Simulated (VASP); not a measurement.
# TaO3 (Pm-3m) in VASP: a series of runs

Runs on TaO3. Level: r2SCAN. Tasks: single point.

Program: VASP 6.6.1. These are calculated values, not measurements. Logs are shortened: lines on timing, memory, paths and dates and some standing lists are left out, and cuts for length are marked.

**1. The cell of the first run**

It takes space group Pm-3m (No. 221, cubic). Conventional cell: a = 3.960 Å, b = 3.960 Å, c = 3.960 Å, α = 90.00°, β = 90.00°, γ = 90.00°. Ta (site symmetry m-3m) has 6 O at 1.98 Å within 2.6 Å. O (site symmetry 4/mmm) has 2 Ta at 1.98 Å within 2.6 Å.

**2. Single point, r2SCAN**

File POSCAR:

```
TaO3
1.0
    3.9603440000      0.0000000000      0.0000000000
    0.0000000000      3.9603440000      0.0000000000
    0.0000000000      0.0000000000      3.9603440000
Ta O
1 3
Direct
    0.5000000000      0.5000000000      0.5000000000
    0.0000000000      0.5000000000      0.5000000000
    0.5000000000      0.5000000000      0.0000000000
    0.5000000000      0.0000000000      0.5000000000
```

File INCAR.step1:

```
SYSTEM = TaO3
PREC = Accurate ; ENCUT = 520
ISMEAR = 1 ; SIGMA = 0.1
LREAL = .FALSE. ; LASPH = .TRUE.
NELM = 80 ; NBANDS = 22
GGA = PE ; ALGO = Normal
EDIFF = 1E-4 ; LWAVE = .TRUE.
LCHARG = .FALSE.
```

File INCAR.step2:

```
SYSTEM = TaO3
PREC = Accurate ; ENCUT = 520
EDIFF = 1E-6 ; ISMEAR = 1
SIGMA = 0.1 ; LREAL = .FALSE.
LASPH = .TRUE. ; NELM = 80
ALGO = Normal ; ISIF = 2
LWAVE = .FALSE. ; LCHARG = .TRUE.
METAGGA = R2SCAN ; LMIXTAU = .TRUE.
LELF = .TRUE. ; LVHAR = .TRUE.
NBANDS = 22 ; ISTART = 1
```

File KPOINTS:

```
Automatic mesh
0
G
  5 5 5
  0 0 0
```

Potentials or basis: VASP PAW PBE potentials, release 64 (Ta_pv, O).

Launch:

```bash
$ cat potpaw_PBE.64/Ta_pv/POTCAR potpaw_PBE.64/O/POTCAR > POTCAR
$ cp INCAR.step1 INCAR
$ mpirun -np 1 vasp_std > vasp.out
$ cp INCAR.step2 INCAR
$ mpirun -np 1 vasp_std > vasp.out
```

OUTCAR:

```text
SYSTEM = TaO3
   PREC = Accurate
   ENCUT = 520
   EDIFF = 1E-6
   ISMEAR = 1
   LREAL = .FALSE.
   LASPH = .TRUE.
   NELM = 80
   ISIF = 2
   METAGGA = R2SCAN
   ISTART = 1

 ion  position               nearest neighbor table
   1  0.500  0.500  0.500-   2 1.98   3 1.98   4 1.98   3 1.98   4 1.98   2 1.98
   2  0.000  0.500  0.500-   1 1.98   1 1.98
   3  0.500  0.500  0.000-   1 1.98   1 1.98
   4  0.500  0.000  0.500-   1 1.98   1 1.98

  LATTYP: Found a simple cubic cell.
 ALAT       =     3.9603440000

  Lattice vectors:

 A1 = (   3.9603440000,   0.0000000000,   0.0000000000)
 A2 = (   0.0000000000,   3.9603440000,   0.0000000000)
 A3 = (   0.0000000000,   0.0000000000,   3.9603440000)

Analysis of symmetry for initial positions (statically):
=====================================================================
 Subroutine PRICEL returns:
 Original cell was already a primitive cell.

 Routine SETGRP: Setting up the symmetry group for a
 simple cubic supercell.

 Subroutine GETGRP returns: Found 48 space group operations
 (whereof 48 operations were pure point group operations)
 out of a pool of 48 trial point group operations.

The static configuration has the point symmetry O_h .

Analysis of symmetry for dynamics (positions and initial velocities):
=====================================================================
 Subroutine PRICEL returns:
 Original cell was already a primitive cell.

 Routine SETGRP: Setting up the symmetry group for a
 simple cubic supercell.

 Subroutine GETGRP returns: Found 48 space group operations
 (whereof 48 operations were pure point group operations)
 out of a pool of 48 trial point group operations.

The dynamic configuration has the point symmetry O_h .

 Subroutine INISYM returns: Found 48 space group operations
 (whereof 48 operations are pure point group operations),
 and found     1 'primitive' translations

----------------------------------------------------------------------------------------

                                     Primitive cell

  volume of cell :      62.1153

  direct lattice vectors                    reciprocal lattice vectors
     3.960344000  0.000000000  0.000000000     0.252503318  0.000000000  0.000000000
     0.000000000  3.960344000  0.000000000     0.000000000  0.252503318  0.000000000
     0.000000000  0.000000000  3.960344000     0.000000000  0.000000000  0.252503318

  length of vectors
     3.960344000  3.960344000  3.960344000     0.252503318  0.252503318  0.252503318

  position of ions in fractional coordinates (direct lattice)
     0.500000000  0.500000000  0.500000000
     0.000000000  0.500000000  0.500000000
     0.500000000  0.500000000  0.000000000
     0.500000000  0.000000000  0.500000000

  ion indices of the primitive-cell ions
   primitive index   ion index
                 1           1
                 2           2
                 3           3
                 4           4

----------------------------------------------------------------------------------------

 KPOINTS: Automatic mesh

Automatic generation of k-mesh.
 Grid dimensions read from file:
 generate k-points for:    5    5    5

 Generating k-lattice:

  Cartesian coordinates                     Fractional coordinates (reciprocal lattice)
     0.050500664  0.000000000  0.000000000     0.200000000  0.000000000  0.000000000
     0.000000000  0.050500664  0.000000000     0.000000000  0.200000000  0.000000000
     0.000000000  0.000000000  0.050500664     0.000000000  0.000000000  0.200000000

  Length of vectors
     0.050500664  0.050500664  0.050500664

  Shift w.r.t. Gamma in fractional coordinates (k-lattice)
     0.000000000  0.000000000  0.000000000

 Subroutine IBZKPT returns following result:
 ===========================================

 Found     10 irreducible k-points:

 Following reciprocal coordinates:
            Coordinates               Weight
  0.000000  0.000000  0.000000      1.000000
  0.200000  0.000000  0.000000      6.000000
  0.400000  0.000000  0.000000      6.000000
  0.200000  0.200000  0.000000     12.000000
  0.400000  0.200000  0.000000     24.000000
  0.400000  0.400000  0.000000     12.000000
  0.200000  0.200000  0.200000      8.000000
  0.400000  0.200000  0.200000     24.000000
  0.400000  0.400000  0.200000     24.000000
  0.400000  0.400000  0.400000      8.000000
   k-points           NKPTS =     10   k-points in BZ     NKDIM =     10   number of bands    NBANDS=     22
   number of dos      NEDOS =    301   number of ions     NIONS =      4
   total plane-waves  NPLWV =  27000
   dimension x,y,z NGX =    30 NGY =   30 NGZ =   30
   dimension x,y,z NGXF=    60 NGYF=   60 NGZF=   60
   ions per type =               1   3
   NGX,Y,Z   is equivalent  to a cutoff of  12.59, 12.59, 12.59 a.u.
   NGXF,Y,Z  is equivalent  to a cutoff of  25.19, 25.19, 25.19 a.u.
 SYSTEM =  TaO3
   PREC   = accura    normal or accurate (medium, high low for compatibility)
   ISTART =      1    job   : 0-new  1-cont  2-samecut
   ICHARG =      0    charge: 1-file 2-atom 10-const
   ISPIN  =      1    spin polarized calculation?
   LNONCOLLINEAR =      F non collinear calculations
   LSORBIT =      F    spin-orbit coupling
   LASPH  =      T    aspherical Exc in radial PAW
   ENCUT  =  520.0 eV  38.22 Ry    6.18 a.u.   7.36  7.36  7.36*2*pi/ulx,y,z
   NELM   =     80;   NELMIN=  2; NELMDL=  0     # of ELM steps
   EDIFF  = 0.1E-05   stopping-criterion for ELM
   LREAL  =      F    real-space projection
   EDIFFG = 0.1E-04   stopping-criterion for IOM
   NSW    =      0    number of steps for IOM
   IBRION =     -1    ionic relax: 0-MD 1-quasi-New 2-CG
   NFREE  =      0    steps in history (QN), initial steepest desc. (CG)
   ISIF   =      2    stress and relaxation
   ISYM   =      2    0-nonsym 1-usesym 2-fastsym
   POTIM  = 0.5000    time-step for ionic-motion
   TEBEG  =    0.0;   TEEND  =   0.0 temperature during run
   PSTRESS=    0.0 pullay stress
   NELECT =      29.0000    total number of electrons
   NUPDOWN=      -1.0000    fix difference up-down
   EMIN   =  10.00;   EMAX   =-10.00  energy-range for DOS
   EFERMI =   0.00;   METHOD = LEGACY
   ISMEAR =     1;   SIGMA  =   0.10  broadening in eV -4-tet -1-fermi 0-gaus
   EFERMI_NEDOS =   21; number of points for ismear=-14 and -15
   IALGO  =     38    algorithm
   IMIX   =      4    mixing-type and parameters
     AMIX     =   0.40;   BMIX     =  1.00
     AMIX_MAG =   1.60;   BMIX_MAG =  1.00
  volume/ion in A,a.u.               =      15.53       104.79
  Fermi-wavevector in a.u.,A,eV,Ry     =   1.270012  2.399975 21.945261  1.612931
  Thomas-Fermi vector in A             =   2.403023
   LORBIT       =      0    0 simple, 1 ext, 2 COOP (PROOUT), +10 PAW based schemes
   METAGGA = R2SCAN    functional components
   LHFCALC =     F    Hartree Fock is set to
   AEXX    =    0.0000 exact exchange contribution
   IVDW    =     0    specifies the selected vdW correction
   LEPSILON=     F    determine dielectric tensor
   LRPA    =     F    only Hartree local field effects (RPA)
 non-spin polarized calculation
 Methfessel and Paxton  Order N= 1 SIGMA  =   0.10
  energy-cutoff  :      520.00
  volume of cell :       62.12
 maximum number of plane-waves:      1743
 NGX is ok and might be reduce to    30
   NGX = 15   NGY = 15   NGZ = 15

 number of electron      28.9999984 magnetization

 Free energy of the ion-electron system (eV)
  ---------------------------------------------------
  ext. energy  EPLUGINS =         0.00000000
  ---------------------------------------------------
  free energy    TOTEN  =       -76.03508730 eV

  energy without entropy =      -76.03606185  energy(sigma->0) =      -76.03541215

 E-fermi :  -1.5167     XC(G=0):  -9.7232

 val. band max:       -1.5635037886   @ k =   0.4000   0.2000   0.2000
 cond. band min:      -1.1676656563   @ k =   0.4000   0.4000   0.4000
 fundamental gap:      0.3958381322
 Fermi energy:        -1.5167459666

 k-point     1 :       0.0000    0.0000    0.0000
  band No.  band energies     occupation
      1     -36.2126      2.00000
      2     -36.2125      2.00000
      3     -36.2125      2.00000
      4     -19.7198      2.00000
      5     -19.0715      2.00000
      6     -19.0715      2.00000
[... 14 lines left out ...]
     21       6.3207      0.00000
     22      10.1219      0.00000

 k-point     2 :       0.2000    0.0000    0.0000
  band No.  band energies     occupation
      1     -36.2507      2.00000
      2     -36.2113      2.00000
      3     -36.2113      2.00000
      4     -19.5928      2.00000
      5     -19.0659      2.00000
      6     -18.8107      2.00000
[... 14 lines left out ...]
     21       7.7613      0.00000
     22      10.1290      0.00000

 k-point     3 :       0.4000    0.0000    0.0000
  band No.  band energies     occupation
      1     -36.3116      2.00000
      2     -36.2093      2.00000
      3     -36.2093      2.00000
      4     -19.4976      2.00000
      5     -19.0577      2.00000
      6     -18.1962      2.00000
[... 14 lines left out ...]
     21       8.9234      0.00000
     22      10.1560      0.00000
[... 126 lines left out ...]
 k-point     9 :       0.4000    0.4000    0.2000
  band No.  band energies     occupation
      1     -36.3067      2.00000
      2     -36.3066      2.00000
      3     -36.2440      2.00000
      4     -18.8869      2.00000
      5     -18.1928      2.00000
      6     -18.1536      2.00000
[... 14 lines left out ...]
     21      10.1489      0.00000
     22      11.6833      0.00000

 k-point    10 :       0.4000    0.4000    0.4000
  band No.  band energies     occupation
      1     -36.3046      2.00000
      2     -36.3044      2.00000
      3     -36.3044      2.00000
      4     -18.2181      2.00000
      5     -18.1422      2.00000
      6     -18.1422      2.00000
[... 14 lines left out ...]
     21      11.8099      0.00000
     22      11.8099      0.00000

------------------------ aborting loop because EDIFF is reached ----------------------------------------

  FORCE on cell =-STRESS in cart. coord.  units (eV):
  Direction    XX          YY          ZZ          XY          YZ          ZX
  --------------------------------------------------------------------------------------
  -------------------------------------------------------------------------------------
  Total       -1.9334610     -1.9334610     -1.9334610      0.0000000      0.0000000     -0.0000000
  in kB      -49.8709060    -49.8709060    -49.8709060      0.0000000      0.0000000     -0.0000000
  external PRESSURE =     -49.8709060 kB  Pullay stress =       0.0000000 kB

 VOLUME and BASIS-vectors are now :
 -----------------------------------------------------------------------------
  energy-cutoff  :      520.00
  volume of cell :       62.12
      direct lattice vectors                 reciprocal lattice vectors
     3.960344000  0.000000000  0.000000000     0.252503318  0.000000000  0.000000000
     0.000000000  3.960344000  0.000000000     0.000000000  0.252503318  0.000000000
     0.000000000  0.000000000  3.960344000     0.000000000  0.000000000  0.252503318

 POSITION                                       TOTAL-FORCE (eV/Angst)
 -----------------------------------------------------------------------------------
      1.98017      1.98017      1.98017         0.000000      0.000000      0.000000
      0.00000      1.98017      1.98017         0.000000      0.000000      0.000000
      1.98017      1.98017      0.00000         0.000000      0.000000      0.000000
      1.98017      0.00000      1.98017         0.000000      0.000000      0.000000
 -----------------------------------------------------------------------------------
    total drift:                                0.000000      0.000000     -0.000000

  FREE ENERGIE OF THE ION-ELECTRON SYSTEM (eV)
  ---------------------------------------------------
  free  energy   TOTEN  =       -76.0350873050 eV

  energy  without entropy=      -76.0360618543  energy(sigma->0) =      -76.03541215
```

It took 2.4 min on 1 thread of Intel Xeon 8259CL, shared host; peak memory 0.17 GiB.

What came out:

| Property | Result |
| --- | --- |
| Free energy | -76.0351 eV |
| Pressure | -5.0 GPa |
| Band gap on the k mesh | zero (an odd number of electrons rules out a gap without spin polarisation) |

Caveat: the cell stands under tension; the PAW data sets were made with another functional, which shifts forces and pressure a little; spin-orbit coupling is left out, which moves the levels of the heavy elements; an odd number of electrons without spin polarisation forces a metal; a magnetic or distorted state may lie lower.

(Continued in part 2 of 2.)
